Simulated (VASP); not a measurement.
# Ca8Ga8N7 (a cell with a defect) in VASP: single point with PBE

Aim: the single point of Ca8Ga8N7 (a cell with a defect) with PBE.

All numbers are computed with VASP 6.6.1; they aren't measurements. Logs are shortened: lines on timing, memory, paths and dates and some standing lists are left out, and cuts for length are marked.

### 1 The structure

The cell holds a defect, 23 atoms: a = 7.083 Å, b = 7.083 Å, c = 7.497 Å, α = 90.00°, β = 90.00°, γ = 90.00°.

### 2 Single point, PBE

File INCAR:

```
PREC = Accurate
ENCUT = 520
EDIFF = 1E-6
ISMEAR = 1
SIGMA = 0.15
LREAL = Auto
LASPH = True
NELM = 100
ALGO = Fast
ISIF = 2
LWAVE = False
LCHARG = False
GGA = PE
NBANDS = 126
```

File KPOINTS:

```
Automatic mesh
0
Gamma
  2 2 2
```

File POSCAR:

```
Ca8Ga8N7
1.0
    7.0826440000      0.0000000000      0.0000000000
    0.0000000000      7.0826440000      0.0000000000
    0.0000000000      0.0000000000      7.4972860000
Ga Ca N
8 8 7
Direct
    0.0046654893      0.2567775537      0.0770821601
    0.2637533384      0.0022130154      0.9238612479
   -0.0117032566      0.7616662647      0.1014084297
    0.2601659776      0.4897977366      0.9235748776
    0.4940505269      0.2559131872      0.0797603293
    0.7491075367      0.0008560362      0.9064986983
    0.4931860192      0.7452982248      0.0770820267
    0.7477505576      0.4862100933      0.9238613813
    0.0115544421      0.2478872297      0.6436429129
    0.2388942604     -0.0007423781      0.3556959145
    0.0179629246      0.7320005072      0.6731578601
    0.2511888216      0.4987747513      0.3462797071
    0.4935224755      0.2564409562      0.6456544408
    0.7325551023      0.0174086118      0.3184014856
    0.5020763432      0.7384094132      0.6436429129
    0.7507059511      0.5110691713      0.3556961813
   -0.0049934742      0.2640278122      0.3272562898
    0.2657926898     -0.0069294744      0.6744751367
   -0.0378998295      0.7878626965      0.3694026078
    0.2571018676      0.4928615641      0.6693978328
    0.4927248920      0.2572386809      0.3320141449
    0.4859353371      0.7549571883      0.3272562898
    0.7568930473      0.4841707419      0.6744751367
```

Potentials or basis: VASP PAW PBE potentials, release 64 (Ga_d, Ca_sv, N).

Launch:

```bash
> cat potpaw_PBE.64/Ga_d/POTCAR potpaw_PBE.64/Ca_sv/POTCAR potpaw_PBE.64/N/POTCAR > POTCAR
> mpirun -np 1 vasp_std > vasp.out
```

OUTCAR:

```text
PREC = Accurate
   ENCUT = 520
   EDIFF = 1E-6
   ISMEAR = 1
   LREAL = Auto
   LASPH = True
   NELM = 100
   ISIF = 2
   GGA = PE

 ion  position               nearest neighbor table
   1  0.005  0.257  0.077-  17 1.88   8 2.70   4 2.71   2 2.82   6 2.86
   2  0.264  0.002  0.924-  18 1.87   5 2.69   7 2.70   1 2.82   3 2.91
   3  0.988  0.762  0.101-  19 2.03   6 2.81   8 2.91   2 2.91  14 3.03
   4  0.260  0.490  0.924-  20 1.91   5 2.62   7 2.71   1 2.71
   5  0.494  0.256  0.080-  21 1.89   4 2.62   8 2.69   2 2.69   6 2.87  14 2.98
   6  0.749  0.001  0.906-   3 2.81   7 2.86   1 2.86   5 2.87
   7  0.493  0.745  0.077-  22 1.88   2 2.70   4 2.71   8 2.82   6 2.86
   8  0.748  0.486  0.924-  23 1.87   5 2.69   1 2.70   7 2.82   3 2.91
   9  0.012  0.248  0.644-  17 2.38  20 2.46  23 2.47
  10  0.239  0.999  0.356-  18 2.40  19 2.47  22 2.47
  11  0.018  0.732  0.673-  19 2.35  20 2.40
  12  0.251  0.499  0.346-  21 2.42  20 2.42  22 2.47  17 2.47
  13  0.494  0.256  0.646-  21 2.35  20 2.37  18 2.48  23 2.48
  14  0.733  0.017  0.318-  19 2.33  21 2.40   5 2.98   3 3.03
  15  0.502  0.738  0.644-  22 2.38  20 2.46  18 2.47
  16  0.751  0.511  0.356-  23 2.40  19 2.47  17 2.47
  17  0.995  0.264  0.327-   1 1.88   9 2.38  12 2.47  16 2.47
  18  0.266  0.993  0.674-   2 1.87  10 2.40  15 2.47  13 2.48
  19  0.962  0.788  0.369-   3 2.03  14 2.33  11 2.35  16 2.47  10 2.47
  20  0.257  0.493  0.669-   4 1.91  13 2.37  11 2.40  12 2.42   9 2.46  15 2.46
  21  0.493  0.257  0.332-   5 1.89  13 2.35  14 2.40  12 2.42
  22  0.486  0.755  0.327-   7 1.88  15 2.38  12 2.47  10 2.47
  23  0.757  0.484  0.674-   8 1.87  16 2.40   9 2.47  13 2.48

  LATTYP: Found a simple tetragonal cell.
 ALAT       =     7.0826440000
 C/A-ratio  =     1.0585433914

  Lattice vectors:

 A1 = (   7.0826440000,   0.0000000000,   0.0000000000)
 A2 = (   0.0000000000,   7.0826440000,   0.0000000000)
 A3 = (   0.0000000000,   0.0000000000,   7.4972860000)

Analysis of symmetry for initial positions (statically):
=====================================================================
 Subroutine PRICEL returns:
 Original cell was already a primitive cell.

 Routine SETGRP: Setting up the symmetry group for a
 simple tetragonal supercell.

 Subroutine GETGRP returns: Found  2 space group operations
 (whereof  1 operations were pure point group operations)
 out of a pool of 16 trial point group operations.

The static configuration has the point symmetry C_1 .
 The point group associated with its full space group is C_1h.

Analysis of symmetry for dynamics (positions and initial velocities):
=====================================================================
 Subroutine PRICEL returns:
 Original cell was already a primitive cell.

 Routine SETGRP: Setting up the symmetry group for a
 simple tetragonal supercell.

 Subroutine GETGRP returns: Found  2 space group operations
 (whereof  1 operations were pure point group operations)
 out of a pool of 16 trial point group operations.

The dynamic configuration has the point symmetry C_1 .
 The point group associated with its full space group is C_1h.

 Subroutine INISYM returns: Found  2 space group operations
 (whereof  1 operations are pure point group operations),
 and found     1 'primitive' translations

----------------------------------------------------------------------------------------

                                     Primitive cell

  volume of cell :     376.0927

  direct lattice vectors                    reciprocal lattice vectors
     7.082644000  0.000000000  0.000000000     0.141190211  0.000000000  0.000000000
     0.000000000  7.082644000  0.000000000     0.000000000  0.141190211  0.000000000
     0.000000000  0.000000000  7.497286000     0.000000000  0.000000000  0.133381600

  length of vectors
     7.082644000  7.082644000  7.497286000     0.141190211  0.141190211  0.133381600

  position of ions in fractional coordinates (direct lattice)
     0.004665489  0.256777554  0.077082160
     0.263753338  0.002213015  0.923861248
     0.988296743  0.761666265  0.101408430
     0.260165978  0.489797737  0.923574878
     0.494050527  0.255913187  0.079760329
     0.749107537  0.000856036  0.906498698
[... 15 lines left out ...]
     0.485935337  0.754957188  0.327256290
     0.756893047  0.484170742  0.674475137

  ion indices of the primitive-cell ions
   primitive index   ion index
                 1           1
                 2           2
                 3           3
                 4           4
                 5           5
                 6           6
[... 15 lines left out ...]
                22          22
                23          23

----------------------------------------------------------------------------------------

 KPOINTS: Automatic mesh

Automatic generation of k-mesh.
 Grid dimensions read from file:
 generate k-points for:    2    2    2

 Generating k-lattice:

  Cartesian coordinates                     Fractional coordinates (reciprocal lattice)
     0.070595105  0.000000000  0.000000000     0.500000000  0.000000000  0.000000000
     0.000000000  0.070595105  0.000000000     0.000000000  0.500000000  0.000000000
     0.000000000  0.000000000  0.066690800     0.000000000  0.000000000  0.500000000

  Length of vectors
     0.070595105  0.070595105  0.066690800

  Shift w.r.t. Gamma in fractional coordinates (k-lattice)
     0.000000000  0.000000000  0.000000000

 Subroutine IBZKPT returns following result:
 ===========================================

 Found      6 irreducible k-points:

 Following reciprocal coordinates:
            Coordinates               Weight
  0.000000  0.000000  0.000000      1.000000
  0.500000  0.000000  0.000000      2.000000
  0.500000  0.500000  0.000000      1.000000
  0.000000  0.000000  0.500000      1.000000
  0.500000  0.000000  0.500000      2.000000
  0.500000  0.500000  0.500000      1.000000
   k-points           NKPTS =      6   k-points in BZ     NKDIM =      6   number of bands    NBANDS=    126
   number of dos      NEDOS =    301   number of ions     NIONS =     23
   total plane-waves  NPLWV = 163296
   dimension x,y,z NGX =    54 NGY =   54 NGZ =   56
   dimension x,y,z NGXF=   108 NGYF=  108 NGZF=  112
   ions per type =               8   8   7
   NGX,Y,Z   is equivalent  to a cutoff of  12.68, 12.68, 12.42 a.u.
   NGXF,Y,Z  is equivalent  to a cutoff of  25.35, 25.35, 24.84 a.u.
 SYSTEM =  unknown system
   PREC   = accura    normal or accurate (medium, high low for compatibility)
   ISTART =      0    job   : 0-new  1-cont  2-samecut
   ICHARG =      2    charge: 1-file 2-atom 10-const
   ISPIN  =      1    spin polarized calculation?
   LNONCOLLINEAR =      F non collinear calculations
   LSORBIT =      F    spin-orbit coupling
   LASPH  =      T    aspherical Exc in radial PAW
   ENCUT  =  520.0 eV  38.22 Ry    6.18 a.u.  13.17 13.17 13.94*2*pi/ulx,y,z
   NELM   =    100;   NELMIN=  2; NELMDL= -5     # of ELM steps
   EDIFF  = 0.1E-05   stopping-criterion for ELM
   LREAL  =      T    real-space projection
   EDIFFG = 0.1E-04   stopping-criterion for IOM
   NSW    =      0    number of steps for IOM
   IBRION =     -1    ionic relax: 0-MD 1-quasi-New 2-CG
   NFREE  =      0    steps in history (QN), initial steepest desc. (CG)
   ISIF   =      2    stress and relaxation
   ISYM   =      2    0-nonsym 1-usesym 2-fastsym
   POTIM  = 0.5000    time-step for ionic-motion
   TEBEG  =    0.0;   TEEND  =   0.0 temperature during run
   PSTRESS=    0.0 pullay stress
   NELECT =     219.0000    total number of electrons
   NUPDOWN=      -1.0000    fix difference up-down
   EMIN   =  10.00;   EMAX   =-10.00  energy-range for DOS
   EFERMI =   0.00;   METHOD = LEGACY
   ISMEAR =     1;   SIGMA  =   0.15  broadening in eV -4-tet -1-fermi 0-gaus
   EFERMI_NEDOS =   21; number of points for ismear=-14 and -15
   IALGO  =     68    algorithm
   IMIX   =      4    mixing-type and parameters
     AMIX     =   0.40;   BMIX     =  1.00
     AMIX_MAG =   1.60;   BMIX_MAG =  1.00
  volume/ion in A,a.u.               =      16.35       110.35
  Fermi-wavevector in a.u.,A,eV,Ry     =   1.367072  2.583391 25.427718  1.868885
  Thomas-Fermi vector in A             =   2.493156
   LORBIT       =      0    0 simple, 1 ext, 2 COOP (PROOUT), +10 PAW based schemes
   GGA     = PE    functional components
   LHFCALC =     F    Hartree Fock is set to
   AEXX    =    0.0000 exact exchange contribution
   IVDW    =     0    specifies the selected vdW correction
   LEPSILON=     F    determine dielectric tensor
   LRPA    =     F    only Hartree local field effects (RPA)
 non-spin polarized calculation
 RMM-DIIS sequential band-by-band and
 Methfessel and Paxton  Order N= 1 SIGMA  =   0.15
  energy-cutoff  :      520.00
  volume of cell :      376.09
 maximum number of plane-waves:     10148
 NGX is ok and might be reduce to    54
   NGX = 27   NGY = 27   NGZ = 27

 number of electron     219.0000005 magnetization

 Free energy of the ion-electron system (eV)
  ---------------------------------------------------
  ext. energy  EPLUGINS =         0.00000000
  ---------------------------------------------------
  free energy    TOTEN  =      -110.19359368 eV

  energy without entropy =     -110.19301413  energy(sigma->0) =     -110.19340050

 E-fermi :   4.5069     XC(G=0): -10.5662

 val. band max:        4.4554948061   @ k =   0.5000   0.5000   0.5000
 cond. band min:       4.5631973952   @ k =   0.5000   0.5000   0.0000
 fundamental gap:      0.1077025892
 Fermi energy:         4.5068846509

 k-point     1 :       0.0000    0.0000    0.0000
  band No.  band energies     occupation
      1     -35.1849      2.00000
      2     -35.1809      2.00000
      3     -34.9599      2.00000
      4     -34.9315      2.00000
      5     -34.8546      2.00000
      6     -34.7405      2.00000
[... 113 lines left out ...]
    120       8.0884      0.00000
    121       8.2282      0.00000

 k-point     2 :       0.5000    0.0000    0.0000
  band No.  band energies     occupation
      1     -35.1831      2.00000
      2     -35.1820      2.00000
      3     -34.9604      2.00000
      4     -34.9312      2.00000
      5     -34.8550      2.00000
      6     -34.7395      2.00000
[... 493 lines left out ...]
      4     -34.9309      2.00000
      5     -34.8554      2.00000
      6     -34.7384      2.00000
[... 113 lines left out ...]
    120       7.3979     -0.00000
    121       7.5890      0.00000
 [bands above 121 left out]

------------------------ aborting loop because EDIFF is reached ----------------------------------------

  FORCE on cell =-STRESS in cart. coord.  units (eV):
  Direction    XX          YY          ZZ          XY          YZ          ZX
  --------------------------------------------------------------------------------------
  -------------------------------------------------------------------------------------
  Total        7.0816552      7.0816552      6.0327519     -1.5194439     -0.9864957      0.9864974
  in kB       30.1682734     30.1682734     25.6998826     -6.4729215     -4.2025304      4.2025376
  external PRESSURE =      28.6788098 kB  Pullay stress =       0.0000000 kB

 VOLUME and BASIS-vectors are now :
 -----------------------------------------------------------------------------
  energy-cutoff  :      520.00
  volume of cell :      376.09
      direct lattice vectors                 reciprocal lattice vectors
     7.082644000  0.000000000  0.000000000     0.141190211  0.000000000  0.000000000
     0.000000000  7.082644000  0.000000000     0.000000000  0.141190211  0.000000000
     0.000000000  0.000000000  7.497286000     0.000000000  0.000000000  0.133381600

 POSITION                                       TOTAL-FORCE (eV/Angst)
 -----------------------------------------------------------------------------------
      0.03304      1.81866      0.57791        -0.128671     -0.064679     -0.193949
      1.86807      0.01567      6.92645        -0.034507     -0.026717      0.264670
      6.99975      5.39461      0.76029        -0.143711      0.143711     -0.022620
      1.84266      3.46906      6.92430        -0.081802      0.081802      0.409781
      3.49918      1.81254      0.59799         0.099878     -0.099878     -0.082205
      5.30566      0.00606      6.79628        -0.056656      0.056656      0.252701
[... 15 lines left out ...]
      3.44171      5.34709      2.45353         0.143547      0.009984      0.168404
      5.36080      3.42921      5.05673        -0.026631      0.315116     -0.041896
 -----------------------------------------------------------------------------------
    total drift:                                0.001485      0.000644      0.019148

  FREE ENERGIE OF THE ION-ELECTRON SYSTEM (eV)
  ---------------------------------------------------
  free  energy   TOTEN  =      -110.1935936820 eV

  energy  without entropy=     -110.1930141287  energy(sigma->0) =     -110.19340050
```

It took 28 min on 1 thread of Intel Xeon Platinum 8488C (Sapphire Rapids), shared host; peak memory 0.51 GiB.

What came out:

```yaml
Free_energy: -110.1936 eV
Pressure: 2.9 GPa
Largest_force: 1.839 eV/Å
Band_gap_on_the_k_mesh: none (metal or under the smearing width)
```

Forces in eV/Å, atoms in the order of the input:
```
Ga  -0.129 -0.065 -0.194
Ga  -0.035 -0.027  0.265
Ga  -0.144  0.144 -0.023
Ga  -0.082  0.082  0.410
Ga   0.100 -0.100 -0.082
Ga  -0.057  0.057  0.253
Ga   0.065  0.129 -0.194
Ga   0.027  0.035  0.265
Ca   0.021  0.231  0.266
Ca   0.220  0.134 -0.141
Ca  -0.191  0.191 -0.155
Ca  -0.100  0.100 -0.101
Ca   0.022 -0.022  0.087
Ca   0.087 -0.087  0.177
Ca  -0.231 -0.021  0.266
Ca  -0.134 -0.220 -0.141
N   -0.010 -0.144  0.168
N   -0.315  0.027 -0.042
N    0.871 -0.871 -1.365
N   -0.142  0.142  0.011
N    0.040 -0.040  0.142
N    0.144  0.010  0.168
N   -0.027  0.315 -0.042
```

Levels at points of the mesh, in eV from the Fermi level:
| k point | band 106 | band 107 | band 108 | band 109 | band 110 | band 111 | band 112 | band 113 | band 114 | band 115 |
| --- | --- | --- | --- | --- | --- | --- | --- | --- | --- | --- |
| (0.00, 0.00, 0.00) | -1.03 | -0.88 | -0.69 | -0.64 | -0.36 | 1.74 | 1.94 | 2.09 | 2.17 | 2.94 |
| (0.50, 0.00, 0.00) | -0.94 | -0.79 | -0.35 | 0.93 | 1.00 | 1.08 | 1.23 | 1.95 | 2.36 | 2.60 |
| (0.50, 0.50, 0.00) | -0.63 | -0.63 | -0.52 | -0.37 | -0.36 | -0.12 | 0.06 | 0.09 | 1.66 | 2.55 |
| (0.00, 0.00, 0.50) | -0.75 | -0.72 | -0.60 | -0.34 | -0.27 | 1.69 | 1.76 | 1.93 | 2.05 | 2.25 |
| (0.50, 0.00, 0.50) | -1.17 | -1.08 | -0.73 | -0.21 | 1.06 | 1.32 | 1.56 | 1.70 | 1.95 | 2.11 |
| (0.50, 0.50, 0.50) | -0.58 | -0.51 | -0.46 | -0.16 | -0.07 | -0.05 | 0.61 | 0.64 | 1.98 | 2.34 |

Caveat: the k mesh is coarse (spacing up to 0.44 Å⁻¹), so the values aren't converged.
